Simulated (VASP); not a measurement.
**ScAl3: molecular dynamics**

Aim: follow ScAl3 in time and read averages from the run. The start is a computed cell from the Materials Project.

Calculated with VASP 6.6.1; PBE; plane waves and PAW (Sc_sv, Al).

### Step 1. The starting structure

Symmetry: Pm-3m, No. 221, cubic system. Conventional cell: a = 4.088 Å, b = 4.088 Å, c = 4.088 Å, α = 90.00°, β = 90.00°, γ = 90.00°. Sc has 12 Al at 2.89 Å nearest. Nearest to Al lie 8 Al at 2.89 Å and 4 Sc at 2.89 Å. Farther neighbours are not listed.

### Step 2. Relax the host

First cell and atoms are relaxed at a raised cutoff, so that later runs start from this functional's own cell.

INCAR reads:

```
SYSTEM = ScAl3
PREC = Accurate
ENCUT = 350
EDIFF = 1E-06
NELM = 120
ISMEAR = 1
SIGMA = 0.15
LREAL = .FALSE.
ALGO = Normal
GGA = PE
NBANDS = 16
LASPH = .TRUE.
LORBIT = 11
LWAVE = .FALSE.
LCHARG = .FALSE.
KPAR = 4
IBRION = 2
NSW = 40
ISIF = 3
EDIFFG = -0.02
POTIM = 0.4
```

POSCAR reads:

```
ScAl3
1.0
    4.0878065700      0.0000000000      0.0000000000
    0.0000000000      4.0878065700      0.0000000000
    0.0000000000      0.0000000000      4.0878065700
Sc Al
1 3
Direct
    0.0000000000      0.0000000000      0.0000000000
    0.5000000000      0.5000000000      0.0000000000
    0.0000000000      0.5000000000      0.5000000000
    0.5000000000      0.0000000000      0.5000000000
```

KPOINTS reads:

```
Automatic mesh
0
Gamma
6 6 6
0 0 0
```

PAW data sets: Sc_sv and Al (PBE family, release 64).

The run is started by

```console
$ mpirun -np 4 vasp_std
```

The program printed:

```text
[banner, memory and clock lines left out]
running    4 mpi-ranks, on    1 nodes
 distrk:  each k-point on    1 cores,    4 groups
 distr:  one band on    1 cores,    1 groups

 POSCAR found type information on POSCAR ScAl
 POSCAR found :  2 types and       4 ions
 LDA part: xc-table for (Slater+PW92), standard interpolation
 POSCAR, INCAR and KPOINTS ok, starting setup
 FFT: planning ... GRIDC
 FFT: planning ... GRID_SOFT
 FFT: planning ... GRID
 WAVECAR not read
 entering main loop
       N       E                     dE             d eps       ncg     rms          rms(c)
DAV:   1     0.845698918378E+02    0.84570E+02   -0.68673E+03   648   0.833E+02
DAV:   2    -0.159611536591E+02   -0.10053E+03   -0.98388E+02   664   0.272E+02
DAV:   3    -0.201787806831E+02   -0.42176E+01   -0.41490E+01   952   0.489E+01
DAV:   4    -0.202633657902E+02   -0.84585E-01   -0.84551E-01   824   0.827E+00
DAV:   5    -0.202660057896E+02   -0.26400E-02   -0.26400E-02  1008   0.134E+00    0.888E+00
DAV:   6    -0.193427834497E+02    0.92322E+00   -0.43353E+00  1056   0.219E+01    0.313E+00
DAV:   7    -0.192981083923E+02    0.44675E-01   -0.89506E-02   816   0.229E+00    0.180E+00
DAV:   8    -0.192762087478E+02    0.21900E-01   -0.31072E-02  1000   0.139E+00    0.225E-01
DAV:   9    -0.192759142862E+02    0.29446E-03   -0.23933E-03   816   0.519E-01    0.112E-01
DAV:  10    -0.192758660857E+02    0.48200E-04   -0.18696E-04  1064   0.135E-01    0.717E-02
DAV:  11    -0.192758666195E+02   -0.53376E-06   -0.15753E-05  1000   0.255E-02    0.299E-02
DAV:  12    -0.192758615758E+02    0.50437E-05   -0.37886E-05  1072   0.658E-02    0.365E-03
DAV:  13    -0.192758615044E+02    0.71383E-07   -0.18936E-06   640   0.155E-02
   1 F= -.19275862E+02 E0= -.19275035E+02  d E =-.192759E+02
 curvature:   0.00 expect dE= 0.000E+00 dE for cont linesearch  0.000E+00
 trial: gam= 0.00000 g(F)=  0.000E+00 g(S)=  0.461E-02 ort = 0.000E+00 (trialstep = 0.100E+01)
 search vector abs. value=  0.461E-02
 bond charge predicted
       N       E                     dE             d eps       ncg     rms          rms(c)
DAV:   1    -0.192950298358E+02   -0.19168E-01   -0.45592E-01   800   0.919E+00    0.104E+00
DAV:   2    -0.192797015283E+02    0.15328E-01   -0.11570E-01   944   0.402E+00    0.202E-01
DAV:   3    -0.192783761047E+02    0.13254E-02   -0.48944E-03  1024   0.525E-01    0.124E-01
DAV:   4    -0.192779934041E+02    0.38270E-03   -0.99362E-04   808   0.254E-01    0.425E-02
DAV:   5    -0.192779832216E+02    0.10182E-04   -0.88698E-05  1032   0.979E-02    0.197E-02
DAV:   6    -0.192779791327E+02    0.40889E-05   -0.12915E-05   992   0.336E-02    0.600E-03
DAV:   7    -0.192779789680E+02    0.16463E-06   -0.42384E-07   376   0.495E-03
   2 F= -.19277979E+02 E0= -.19276856E+02  d E =-.211746E-02
 trial-energy change:   -0.002117  1 .order   -0.002118   -0.004606    0.000369
 step:   0.9258(harm=  0.9258)  dis= 0.00000  next Energy=   -19.277994 (dE=-0.213E-02)
 reached required accuracy - stopping structural energy minimisation
```

Run time: 4.4 s. Hardware: 4 MPI ranks of AMD EPYC 9R45, shared host; peak memory 0.51 GiB.

Lines that name or quote the potential files are left out of all logs, and their timing lines are given in words.

Parts of OUTCAR (step 2):

```text
ion  position               nearest neighbor table
   1  0.000  0.000  0.000-   2 2.89   3 2.89   4 2.89   3 2.89   4 2.89   2 2.89   3 2.89   3 2.89
                             2 2.89   4 2.89   4 2.89   2 2.89
   2  0.500  0.500  0.000-   1 2.89   3 2.89   4 2.89   3 2.89   4 2.89   1 2.89   4 2.89   4 2.89
                             1 2.89   3 2.89   3 2.89   1 2.89
   3  0.000  0.500  0.500-   1 2.89   2 2.89   4 2.89   1 2.89   2 2.89   1 2.89   4 2.89   1 2.89
                             2 2.89   4 2.89   2 2.89   4 2.89
   4  0.500  0.000  0.500-   1 2.89   2 2.89   3 2.89   1 2.89   2 2.89   2 2.89   3 2.89   2 2.89
                             1 2.89   3 2.89   1 2.89   3 2.89

  LATTYP: Found a simple cubic cell.
 ALAT       =     4.0878065700

 Subroutine GETGRP returns: Found 48 space group operations
 (whereof 48 operations were pure point group operations)

The static configuration has the point symmetry O_h .

 Found     20 irreducible k-points:

   k-points           NKPTS =     20   k-points in BZ     NKDIM =     20   number of bands    NBANDS=     16

   dimension x,y,z NGX =    28 NGY =   28 NGZ =   28
   dimension x,y,z NGXF=    56 NGYF=   56 NGZF=   56

   ENCUT  =  350.0 eV  25.72 Ry    5.07 a.u.   6.24  6.24  6.24*2*pi/ulx,y,z

   NELECT =      20.0000    total number of electrons

 k-points in reciprocal lattice and weights: Automatic mesh
   0.00000000  0.00000000  0.00000000       0.005
   0.16666667  0.00000000  0.00000000       0.028
   0.33333333  0.00000000  0.00000000       0.028
   0.50000000  0.00000000  0.00000000       0.014
   0.16666667  0.16666667  0.00000000       0.056
   0.33333333  0.16666667  0.00000000       0.111
   0.50000000  0.16666667  0.00000000       0.056
   0.33333333  0.33333333  0.00000000       0.056
   0.50000000  0.33333333  0.00000000       0.056
[...]
0.50000000  0.50000000  0.33333333       0.028
   0.50000000  0.50000000  0.50000000       0.005

 average (electrostatic) potential at core
       1 -43.3519       2 -73.2402       3 -73.2402       4 -73.2402

 E-fermi :   7.3056

 k-point     1 :       0.0000    0.0000    0.0000
  band No.  band energies     occupation
    ...
      6       4.5598      2.00000
      7       4.5598      2.00000
      8       5.3644      2.00000
      9       5.3644      2.00000
     10       5.3644      2.00000
     11       8.4472     -0.00000
     12       8.4680     -0.00000
     13       8.4680     -0.00000
     14       8.4680     -0.00000
     15      11.8574      0.00000
    ...

 k-point     2 :       0.1667    0.0000    0.0000
  band No.  band energies     occupation
    ...
      6       3.0251      2.00000
      7       4.7587      2.00000
      8       5.3964      2.00000
      9       5.3964      2.00000
     10       6.3211      2.00000
     11       8.3357     -0.00000
     12       8.3357     -0.00000
     13       8.5436     -0.00000
     14       9.3493     -0.00000
     15      10.3871      0.00000
    ...

 k-point     3 :       0.3333    0.0000    0.0000
  band No.  band energies     occupation
    ...
      5      -1.8114      2.00000
      6       1.1513      2.00000
      7       5.2908      2.00000
      8       5.4518      2.00000
      9       5.4518      2.00000
     10       7.4505     -0.04259
     11       8.1809     -0.00000
     12       8.1809     -0.00000
     13       8.7064     -0.00000
     14       8.7803     -0.00000
    ...

  Total       -0.0319870     -0.0319870     -0.0319870     -0.0000000     -0.0000000     -0.0000000
  in kB       -0.7416660     -0.7416660     -0.7416660     -0.0000000     -0.0000000     -0.0000000
  external PRESSURE =      -0.7416660 kB  Pullay stress =       0.0000000 kB

  energy-cutoff  :      350.00
  volume of cell :       69.10
      direct lattice vectors                 reciprocal lattice vectors
     4.103540323 -0.000000000 -0.000000000     0.243692013  0.000000000  0.000000000
     0.000000000  4.103540323  0.000000000     0.000000000  0.243692013  0.000000000
    -0.000000000  0.000000000  4.103540323     0.000000000  0.000000000  0.243692013

 POSITION                                       TOTAL-FORCE (eV/Angst)
 -----------------------------------------------------------------------------------
      0.00000      0.00000      0.00000         0.000000      0.000000      0.000000
      2.05177      2.05177     -0.00000        -0.000000      0.000000      0.000000
     -0.00000      2.05177      2.05177        -0.000000      0.000000      0.000000
      2.05177     -0.00000      2.05177        -0.000000      0.000000      0.000000
 -----------------------------------------------------------------------------------
    total drift:                               -0.000000     -0.000000     -0.000000

  FREE ENERGIE OF THE ION-ELECTRON SYSTEM (eV)
  ---------------------------------------------------
  free  energy   TOTEN  =       -19.2779789680 eV

  energy  without entropy=      -19.2746112151  energy(sigma->0) =      -19.27685638

 reached required accuracy - stopping structural energy minimisation

 total charge
# of ion       s       p       d       tot
------------------------------------------
    1        2.183   6.136   1.283   9.602
    2        0.416   0.378   0.000   0.794
    3        0.416   0.378   0.000   0.794
    4        0.416   0.378   0.000   0.794
--------------------------------------------------
tot          3.431   7.271   1.283  11.984

[... 3 further parts left out ...]
```

CONTCAR:

```
ScAl3
   1.00000000000000
     4.1035403230629575   -0.0000000000000000   -0.0000000000000000
     0.0000000000000000    4.1035403230629575    0.0000000000000000
    -0.0000000000000000    0.0000000000000000    4.1035403230629575
  Sc              Al
     1     3
Direct
     0.0000000000000000    0.0000000000000000    0.0000000000000000
     0.5000000000000000    0.5000000000000000    0.0000000000000000
     0.0000000000000000    0.5000000000000000    0.5000000000000000
     0.5000000000000000    0.0000000000000000    0.5000000000000000
```

The k-mesh is coarse for a metal. The run keeps the 48 symmetry operations of its start, so it cannot find a distortion of lower symmetry.

Relaxation path:

```csv
step,energy less that of the first step (eV),largest force (eV/Å),pressure (GPa),volume (Å³)
1,0.0000,0.0000,0.94,68.31
2,-0.0021,0.0000,-0.07,69.10
```

```csv
"conventional cell, symmetrised",before,after,change
a (Å),4.088,4.104,+0.4 %
b (Å),4.088,4.104,+0.4 %
c (Å),4.088,4.104,+0.4 %
volume (Å³/atom),17.08,17.27,+1.2 %
```

The relaxed structure:

```xyz
4
Lattice="4.1035 0.0000 0.0000 0.0000 4.1035 0.0000 0.0000 0.0000 4.1035" Properties=species:S:1:pos:R:3 pbc="T T T"
Sc    0.0000    0.0000    0.0000
Al    2.0518    2.0518    0.0000
Al    0.0000    2.0518    2.0518
Al    2.0518    0.0000    2.0518
```

This step gave:

```yaml
electronic_cycles: 20
electrons: 20
free_energy_toten: -19.28 eV
energy_at_zero_smearing: -19.28 eV
fermi_energy: 7.306 eV
labelled_metallic_from_the_levels_on_this_mesh: yes
```

The run ended after 2 ionic steps, 0.002 eV below its first step, once forces and stress met EDIFFG = -0.02.

[end of part 1 of 3]

[Lines on the potential files, build, host, timing and source positions are cut from VASP's logs without a mark.]

[Logs are printed without paths, hosts, clocks, repeated set-up lines and the standing remarks that a program may print on its own settings, such as how far it seeks lower states.]

[Hosts, paths, dates, database ids (printed as entryN), source tags and the programs' standing remarks are cut or masked in the printed files.]

[Runs that stopped without an error message from VASP are left out.]
